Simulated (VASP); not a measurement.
# NbRh (Pmmm) in VASP: notebook

Runs on NbRh. Level: PBEsol. Tasks: single point.

Everything below comes from runs of VASP 6.6.1. Logs are shortened: lines on timing, memory, paths and dates and some standing lists are left out, and cuts for length are marked.

## (1) The cell of the first run

The structure is orthorhombic, space group Pmmm (No. 47). Conventional cell: a = 2.771 Å, b = 2.913 Å, c = 3.809 Å, α = 90.00°, β = 90.00°, γ = 90.00°. Around Nb (site symmetry mmm) lie 8 Rh at 2.77 Å and 4 Nb at 2.77 to 2.91 Å. Rh (site symmetry mmm) has 8 Nb at 2.77 Å and 4 Rh at 2.77 to 2.91 Å as nearest neighbours.

## (2) Single point, PBEsol (strain +0.0250 x Voigt [1, -1, 0, 0, 0, 0], atoms carried along)

INCAR reads:

```
PREC     = Accurate       # precision mode
ENCUT    = 520            # plane-wave cutoff, eV
EDIFF    = 1E-7           # SCF threshold, eV
ISMEAR   = 0              # smearing method
SIGMA    = 0.15           # smearing width, eV
LREAL    = False          # projectors in reciprocal space
LASPH    = True           # aspherical terms in the spheres
NELM     = 80             # most SCF steps
ALGO     = Fast           # electronic algorithm
ISIF     = 2              # what is computed and relaxed
LWAVE    = False          # write WAVECAR
LCHARG   = True           # write CHGCAR
GGA      = PS             # functional
LELF     = True           # ELF
LVHAR    = True         
NBANDS   = 21             # bands
```

KPOINTS reads:

```
Automatic mesh
0
Gamma
  16 16 12
```

POSCAR reads:

```
NbRh
1.0
    2.9130500000      0.0000000000      0.0000000000
    0.0000000000      2.7709500000      0.0000000000
    0.0000000000      0.0000000000      3.8090000000
Nb Rh
1 1
Direct
    0.0000000000      0.0000000000      0.0000000000
    0.5000000000      0.5000000000      0.5000000000
```

Potentials or basis: VASP PAW PBE potentials, release 64 (Nb_sv, Rh_pv).

Launch:

```bash
$ cat potpaw_PBE.64/Nb_sv/POTCAR potpaw_PBE.64/Rh_pv/POTCAR > POTCAR
$ mpirun -np 1 vasp_std > vasp.out
```

OUTCAR:

```text
PREC = Accurate
   ENCUT = 520
   EDIFF = 1E-7
   ISMEAR = 0
   LREAL = False
   LASPH = True
   NELM = 80
   ISIF = 2
   GGA = PS

 ion  position               nearest neighbor table
   1  0.000  0.000  0.000-   2 2.77   2 2.77   2 2.77   2 2.77   2 2.77   2 2.77   2 2.77   2 2.77

   2  0.500  0.500  0.500-   1 2.77   1 2.77   1 2.77   1 2.77   1 2.77   1 2.77   1 2.77   1 2.77

  LATTYP: Found a simple orthorhombic cell.
 ALAT       =     2.7709500000
 B/A-ratio  =     1.0512820513
 C/A-ratio  =     1.3746188130

  Lattice vectors:

 A1 = (   0.0000000000,  -2.7709500000,   0.0000000000)
 A2 = (   2.9130500000,   0.0000000000,   0.0000000000)
 A3 = (   0.0000000000,   0.0000000000,   3.8090000000)

Analysis of symmetry for initial positions (statically):
=====================================================================
 Subroutine PRICEL returns:
 Original cell was already a primitive cell.

 Routine SETGRP: Setting up the symmetry group for a
 simple orthorhombic supercell.

 Subroutine GETGRP returns: Found  8 space group operations
 (whereof  8 operations were pure point group operations)
 out of a pool of  8 trial point group operations.

The static configuration has the point symmetry D_2h.

Analysis of symmetry for dynamics (positions and initial velocities):
=====================================================================
 Subroutine PRICEL returns:
 Original cell was already a primitive cell.

 Routine SETGRP: Setting up the symmetry group for a
 simple orthorhombic supercell.

 Subroutine GETGRP returns: Found  8 space group operations
 (whereof  8 operations were pure point group operations)
 out of a pool of  8 trial point group operations.

The dynamic configuration has the point symmetry D_2h.

 Subroutine INISYM returns: Found  8 space group operations
 (whereof  8 operations are pure point group operations),
 and found     1 'primitive' translations

----------------------------------------------------------------------------------------

                                     Primitive cell

  volume of cell :      30.7459

  direct lattice vectors                    reciprocal lattice vectors
     2.913050000  0.000000000  0.000000000     0.343282814  0.000000000  0.000000000
     0.000000000  2.770950000  0.000000000     0.000000000  0.360887060  0.000000000
     0.000000000  0.000000000  3.809000000     0.000000000  0.000000000  0.262536099

  length of vectors
     2.913050000  2.770950000  3.809000000     0.343282814  0.360887060  0.262536099

  position of ions in fractional coordinates (direct lattice)
     0.000000000  0.000000000  0.000000000
     0.500000000  0.500000000  0.500000000

  ion indices of the primitive-cell ions
   primitive index   ion index
                 1           1
                 2           2

----------------------------------------------------------------------------------------

 KPOINTS: Automatic mesh

Automatic generation of k-mesh.
 Grid dimensions read from file:
 generate k-points for:   16   16   12

 Generating k-lattice:

  Cartesian coordinates                     Fractional coordinates (reciprocal lattice)
     0.021455176  0.000000000  0.000000000     0.062500000  0.000000000  0.000000000
     0.000000000  0.022555441  0.000000000     0.000000000  0.062500000  0.000000000
     0.000000000  0.000000000  0.021878008     0.000000000  0.000000000  0.083333333

  Length of vectors
     0.021455176  0.022555441  0.021878008

  Shift w.r.t. Gamma in fractional coordinates (k-lattice)
     0.000000000  0.000000000  0.000000000

 Subroutine IBZKPT returns following result:
 ===========================================

 Found    567 irreducible k-points:

 Following reciprocal coordinates:
            Coordinates               Weight
  0.000000  0.000000  0.000000      1.000000
  0.062500  0.000000  0.000000      2.000000
  0.125000  0.000000  0.000000      2.000000
  0.187500  0.000000  0.000000      2.000000
  0.250000  0.000000  0.000000      2.000000
  0.312500  0.000000  0.000000      2.000000
[... 16 lines left out ...]
  0.250000  0.125000  0.000000      4.000000
  0.312500  0.125000  0.000000      4.000000
 [... further k-points ...]
   k-points           NKPTS =    567   k-points in BZ     NKDIM =    567   number of bands    NBANDS=     21
   number of dos      NEDOS =    301   number of ions     NIONS =      2
   total plane-waves  NPLWV =  16128
   dimension x,y,z NGX =    24 NGY =   24 NGZ =   28
   dimension x,y,z NGXF=    48 NGYF=   48 NGZF=   56
   ions per type =               1   1
   NGX,Y,Z   is equivalent  to a cutoff of  13.70, 14.40, 12.22 a.u.
   NGXF,Y,Z  is equivalent  to a cutoff of  27.39, 28.80, 24.44 a.u.
 SYSTEM =  unknown system
   PREC   = accura    normal or accurate (medium, high low for compatibility)
   ISTART =      0    job   : 0-new  1-cont  2-samecut
   ICHARG =      2    charge: 1-file 2-atom 10-const
   ISPIN  =      1    spin polarized calculation?
   LNONCOLLINEAR =      F non collinear calculations
   LSORBIT =      F    spin-orbit coupling
   LASPH  =      T    aspherical Exc in radial PAW
   ENCUT  =  520.0 eV  38.22 Ry    6.18 a.u.   5.42  5.15  7.08*2*pi/ulx,y,z
   NELM   =     80;   NELMIN=  2; NELMDL= -5     # of ELM steps
   EDIFF  = 0.1E-06   stopping-criterion for ELM
   LREAL  =      F    real-space projection
   EDIFFG = 0.1E-05   stopping-criterion for IOM
   NSW    =      0    number of steps for IOM
   IBRION =     -1    ionic relax: 0-MD 1-quasi-New 2-CG
   NFREE  =      0    steps in history (QN), initial steepest desc. (CG)
   ISIF   =      2    stress and relaxation
   ISYM   =      2    0-nonsym 1-usesym 2-fastsym
   POTIM  = 0.5000    time-step for ionic-motion
   TEBEG  =    0.0;   TEEND  =   0.0 temperature during run
   PSTRESS=    0.0 pullay stress
   NELECT =      28.0000    total number of electrons
   NUPDOWN=      -1.0000    fix difference up-down
   EMIN   =  10.00;   EMAX   =-10.00  energy-range for DOS
   EFERMI =   0.00;   METHOD = LEGACY
   ISMEAR =     0;   SIGMA  =   0.15  broadening in eV -4-tet -1-fermi 0-gaus
   EFERMI_NEDOS =   21; number of points for ismear=-14 and -15
   IALGO  =     68    algorithm
   IMIX   =      4    mixing-type and parameters
     AMIX     =   0.40;   BMIX     =  1.00
     AMIX_MAG =   1.60;   BMIX_MAG =  1.00
  volume/ion in A,a.u.               =      15.37       103.74
  Fermi-wavevector in a.u.,A,eV,Ry     =   1.586835  2.998682 34.260066  2.518044
  Thomas-Fermi vector in A             =   2.686085
   LORBIT       =      0    0 simple, 1 ext, 2 COOP (PROOUT), +10 PAW based schemes
   GGA     = PS    functional components
   LHFCALC =     F    Hartree Fock is set to
   AEXX    =    0.0000 exact exchange contribution
   IVDW    =     0    specifies the selected vdW correction
   LEPSILON=     F    determine dielectric tensor
   LRPA    =     F    only Hartree local field effects (RPA)
 non-spin polarized calculation
 RMM-DIIS sequential band-by-band and
 Gauss-broadening in eV      SIGMA  =   0.15
  energy-cutoff  :      520.00
  volume of cell :       30.75
 maximum number of plane-waves:       850
 NGX is ok and might be reduce to    24
   NGX = 11   NGY = 11   NGZ = 15

 number of electron      28.0000008 magnetization

 Free energy of the ion-electron system (eV)
  ---------------------------------------------------
  ext. energy  EPLUGINS =         0.00000000
  ---------------------------------------------------
  free energy    TOTEN  =       -19.92496297 eV

  energy without entropy =      -19.90648616  energy(sigma->0) =      -19.91572456

 E-fermi :  12.0078     XC(G=0): -13.5083

 val. band max:       12.0054090296   @ k =   0.1250   0.4375   0.5000
 cond. band min:      12.0094016019   @ k =   0.1875   0.1875   0.1667
 fundamental gap:      0.0039925723
 Fermi energy:        12.0077837903

 k-point     1 :       0.0000    0.0000    0.0000
  band No.  band energies     occupation
      1     -42.7968      2.00000
      2     -34.4389      2.00000
      3     -34.2651      2.00000
      4     -34.1805      2.00000
      5     -18.8870      2.00000
      6     -18.4621      2.00000
[... 13 lines left out ...]
     20      23.1890      0.00000
     21      24.7875      0.00000

 k-point     2 :       0.0625    0.0000    0.0000
  band No.  band energies     occupation
      1     -42.7936      2.00000
      2     -34.4380      2.00000
      3     -34.2716      2.00000
      4     -34.1800      2.00000
      5     -18.8851      2.00000
      6     -18.4955      2.00000
[... 13 lines left out ...]
     20      22.8396      0.00000
     21      25.0395      0.00000

 k-point     3 :       0.1250    0.0000    0.0000
  band No.  band energies     occupation
      1     -42.7846      2.00000
      2     -34.4354      2.00000
      3     -34.2900      2.00000
      4     -34.1783      2.00000
      5     -18.8794      2.00000
      6     -18.5900      2.00000
[... 13 lines left out ...]
     20      21.9707      0.00000
     21      25.7391      0.00000

 k-point     4 :       0.1875    0.0000    0.0000
  band No.  band energies     occupation
      1     -42.7711      2.00000
      2     -34.4316      2.00000
      3     -34.3174      2.00000
      4     -34.1759      2.00000
      5     -18.8709      2.00000
      6     -18.7291      2.00000
[... 13 lines left out ...]
     20      20.8971      0.00000
     21      26.2301      0.00000

 k-point     5 :       0.2500    0.0000    0.0000
  band No.  band energies     occupation
      1     -42.7551      2.00000
      2     -34.4270      2.00000
      3     -34.3495      2.00000
      4     -34.1730      2.00000
      5     -18.8898      2.00000
      6     -18.8608      2.00000
[... 13 lines left out ...]
     20      21.5635      0.00000
     21      25.6923      0.00000

 k-point     6 :       0.3125    0.0000    0.0000
  band No.  band energies     occupation
      1     -42.7390      2.00000
      2     -34.4225      2.00000
      3     -34.3815      2.00000
      4     -34.1701      2.00000
      5     -19.0472      2.00000
      6     -18.8507      2.00000
[... 13 lines left out ...]
     20      22.9556      0.00000
     21      25.1457      0.00000

 k-point     7 :       0.3750    0.0000    0.0000
  band No.  band energies     occupation
      1     -42.7253      2.00000
      2     -34.4186      2.00000
      3     -34.4085      2.00000
      4     -34.1676      2.00000
      5     -19.1780      2.00000
      6     -18.8421      2.00000
[... 13 lines left out ...]
     20      24.3279      0.00000
     21      24.6369      0.00000
[... 291 lines left out ...]
      1     -42.7723      2.00000
      2     -34.4327      2.00000
      3     -34.2676      2.00000
      4     -34.2225      2.00000
      5     -18.8690      2.00000
      6     -18.4790      2.00000
[... 13 lines left out ...]
     20      23.5017      0.00000
     21      23.9610      0.00000

 k-point    21 :       0.1250    0.1250    0.0000
  band No.  band energies     occupation
      1     -42.7632      2.00000
      2     -34.4302      2.00000
      3     -34.2860      2.00000
      4     -34.2210      2.00000
      5     -18.8626      2.00000
      6     -18.5722      2.00000
[... 13 lines left out ...]
     20      23.0019      0.00000
     21      24.0873      0.00000

 k-point    22 :       0.1875    0.1250    0.0000
  band No.  band energies     occupation
      1     -42.7496      2.00000
      2     -34.4265      2.00000
      3     -34.3136      2.00000
      4     -34.2187      2.00000
      5     -18.8530      2.00000
      6     -18.7092      2.00000
[... 13 lines left out ...]
     20      21.8315      0.00000
     21      24.8224      0.00000

 k-point    23 :       0.2500    0.1250    0.0000
  band No.  band energies     occupation
      1     -42.7335      2.00000
      2     -34.4221      2.00000
      3     -34.3459      2.00000
      4     -34.2159      2.00000
      5     -18.8674      2.00000
      6     -18.8416      2.00000
[... 13 lines left out ...]
     20      22.0003      0.00000
     21      25.2782      0.00000

 k-point    24 :       0.3125    0.1250    0.0000
  band No.  band energies     occupation
      1     -42.7174      2.00000
      2     -34.4177      2.00000
      3     -34.3781      2.00000
      4     -34.2132      2.00000
      5     -19.0223      2.00000
      6     -18.8302      2.00000
[... 13 lines left out ...]
     20      23.2211      0.00000
     21      25.0861      0.00000

 [... further k-points ...]

------------------------ aborting loop because EDIFF is reached ----------------------------------------

  FORCE on cell =-STRESS in cart. coord.  units (eV):
  Direction    XX          YY          ZZ          XY          YZ          ZX
  --------------------------------------------------------------------------------------
  -------------------------------------------------------------------------------------
  Total       -1.3002764      1.0411005      0.0072207     -0.0000000      0.0000000      0.0000000
  in kB      -67.7577003     54.2519862      0.3762722     -0.0000000      0.0000000      0.0000000
  external PRESSURE =      -4.3764806 kB  Pullay stress =       0.0000000 kB

 VOLUME and BASIS-vectors are now :
 -----------------------------------------------------------------------------
  energy-cutoff  :      520.00
  volume of cell :       30.75
      direct lattice vectors                 reciprocal lattice vectors
     2.913050000  0.000000000  0.000000000     0.343282814  0.000000000  0.000000000
     0.000000000  2.770950000  0.000000000     0.000000000  0.360887060  0.000000000
     0.000000000  0.000000000  3.809000000     0.000000000  0.000000000  0.262536099

 POSITION                                       TOTAL-FORCE (eV/Angst)
 -----------------------------------------------------------------------------------
      0.00000      0.00000      0.00000         0.000000      0.000000      0.000000
      1.45653      1.38548      1.90450         0.000000      0.000000      0.000000
 -----------------------------------------------------------------------------------
    total drift:                                0.000000      0.000000     -0.000000

  FREE ENERGIE OF THE ION-ELECTRON SYSTEM (eV)
  ---------------------------------------------------
  free  energy   TOTEN  =       -19.9249629672 eV

  energy  without entropy=      -19.9064861596  energy(sigma->0) =      -19.91572456
```

It took 7.9 min on 1 thread of Intel Xeon 6975P-C, shared host; peak memory 0.45 GiB.

What came out:

```
Free energy            : -19.9250 eV
Pressure               : -0.4 GPa
Band gap on the k mesh : none (metal or under the smearing width)
```

Caveat: the PAW data sets were made with another functional, which shifts forces and pressure a little.

## (3) Single point, PBEsol (strain +0.0375 x Voigt [1, -1, 0, 0, 0, 0], atoms carried along)

INCAR reads:

```
PREC = Accurate
ENCUT = 520
EDIFF = 1E-7
ISMEAR = 0
SIGMA = 0.15
LREAL = F
LASPH = T
NELM = 80
ALGO = Fast
ISIF = 2
LWAVE = F
LCHARG = F
GGA = PS
NBANDS = 21
```

KPOINTS reads:

```
regular mesh
0
Gamma
  16 16 12
```

POSCAR reads:

```
NbRh
1.0
    2.9485750000      0.0000000000      0.0000000000
    0.0000000000      2.7354250000      0.0000000000
    0.0000000000      0.0000000000      3.8090000000
Nb Rh
1 1
Direct
    0.0000000000      0.0000000000      0.0000000000
    0.5000000000      0.5000000000      0.5000000000
```

Potentials or basis: VASP PAW PBE potentials, release 64 (Nb_sv, Rh_pv).

Launch:

```bash
$ cat potpaw_PBE.64/Nb_sv/POTCAR potpaw_PBE.64/Rh_pv/POTCAR > POTCAR
$ mpirun -np 1 vasp_std > vasp.out
```

Run time: 5.4 min. Hardware: 1 thread of Intel Xeon 6975P-C, shared host; peak memory 0.44 GiB.

It converged, with:

```
Free energy            : -19.8878 eV
Pressure               : 0.3 GPa
Band gap on the k mesh : none (metal or under the smearing width)
```

Stress tensor (GPa, compression positive):
```
-8.88  0.00  0.00
 0.00  9.91  0.00
 0.00  0.00 -0.21
```

Levels at points of the mesh, in eV from the Fermi level:
```tsv
k point	band 12	band 13	band 14	band 15	band 16	band 17
(0.00, 0.00, 0.00)	-1.85	-1.10	-0.67	1.24	4.07	4.30
(0.50, 0.00, 0.00)	-1.81	-1.54	-1.45	-1.10	1.89	1.92
(0.00, 0.50, 0.00)	-2.23	-1.79	-1.52	-1.20	0.51	2.49
(0.50, 0.50, 0.00)	0.38	1.51	3.27	3.42	3.45	3.77
(0.00, 0.00, 0.50)	-1.82	-1.53	-1.28	-0.50	1.24	1.37
(0.50, 0.00, 0.50)	-2.00	-0.87	0.49	0.72	1.18	3.58
(0.00, 0.50, 0.50)	-2.26	-0.04	1.35	1.46	2.00	2.79
(0.50, 0.50, 0.50)	-2.28	-1.67	-1.33	0.51	2.72	5.98
```

Caveat: the PAW data sets were made with another functional, which shifts forces and pressure a little.

## (4) Single point, PBEsol (strain +0.0125 x Voigt [1, -1, 0, 0, 0, 0], atoms carried along)

INCAR reads:

```
SYSTEM = NbRh
  ALGO = Fast
  EDIFF = 1E-6
  ENCUT = 520
  GGA = PS
  ISIF = 2
  ISMEAR = 0
  LASPH = .TRUE.
  LCHARG = .FALSE.
  LREAL = .FALSE.
  LWAVE = .FALSE.
  NBANDS = 21
  NELM = 100
  PREC = Accurate
  SIGMA = 0.15
```

KPOINTS reads:

```
k-points
0
G
  16 16 12
  0 0 0
```

POSCAR reads:

```
NbRh
1.0
    2.8775250000      0.0000000000      0.0000000000
    0.0000000000      2.8064750000      0.0000000000
    0.0000000000      0.0000000000      3.8090000000
Nb Rh
1 1
Direct
    0.0000000000      0.0000000000      0.0000000000
    0.5000000000      0.5000000000      0.5000000000
```

Launch:

```bash
$ cat potpaw_PBE.64/Nb_sv/POTCAR potpaw_PBE.64/Rh_pv/POTCAR > POTCAR
$ mpirun -np 1 vasp_std > vasp.out
```

Run time: 5.3 min. Hardware: 1 thread of Intel Xeon 6975P-C, shared host; peak memory 0.44 GiB.

It converged, with:

* Free energy: -19.9464 eV
* Pressure: -0.9 GPa
* Band gap on the k mesh: none (metal or under the smearing width)

Stress tensor (GPa, compression positive):
```
-4.26  0.00  0.00
 0.00  1.58  0.00
 0.00  0.00  0.13
```

Levels at points of the mesh, in eV from the Fermi level:
```tsv
k point	band 12	band 13	band 14	band 15	band 16	band 17
(0.00, 0.00, 0.00)	-2.14	-0.97	-0.70	1.19	4.13	4.20
(0.50, 0.00, 0.00)	-1.70	-1.58	-1.58	-1.25	1.46	2.33
(0.00, 0.50, 0.00)	-1.96	-1.67	-1.39	-1.38	0.99	2.70
(0.50, 0.50, 0.00)	0.51	1.39	3.31	3.37	3.62	3.77
(0.00, 0.00, 0.50)	-1.64	-1.51	-1.46	-0.53	1.27	1.73
(0.50, 0.00, 0.50)	-2.28	-0.57	0.83	0.93	1.45	3.32
(0.00, 0.50, 0.50)	-2.37	-0.29	1.14	1.16	1.72	3.06
(0.50, 0.50, 0.50)	-2.06	-1.86	-1.33	0.53	2.72	6.04
```

Caveat: the PAW data sets were made with another functional, which shifts forces and pressure a little.

## (5) The runs side by side

| cell | further INCAR settings | gap on the mesh (eV) | pressure (GPa) |
| --- | --- | --- | --- |
| strain +0.0250 x Voigt [1, -1, 0, 0, 0, 0], atoms carried along | ALGO = Fast; EDIFF = 1e-07; NBANDS = 21 | none | -0.4 |
| strain +0.0375 x Voigt [1, -1, 0, 0, 0, 0], atoms carried along | ALGO = Fast; EDIFF = 1e-07; NBANDS = 21 | none | 0.3 |
| strain +0.0125 x Voigt [1, -1, 0, 0, 0, 0], atoms carried along | ALGO = Fast; EDIFF = 1e-06; NBANDS = 21 | none | -0.9 |

Alike in all rows: task single point; level PBEsol; potentials or basis VASP PAW PBE potentials, release 64 (Nb_sv, Rh_pv); no spin polarisation; k mesh 16 × 16 × 12; cutoff (eV) 520; smearing gaussian 0.15 eV.

Caveats: the PAW data sets were made with another functional, which shifts forces and pressure a little.

Total energies depend on the potentials used, so only differences within one code and one set of settings carry meaning.
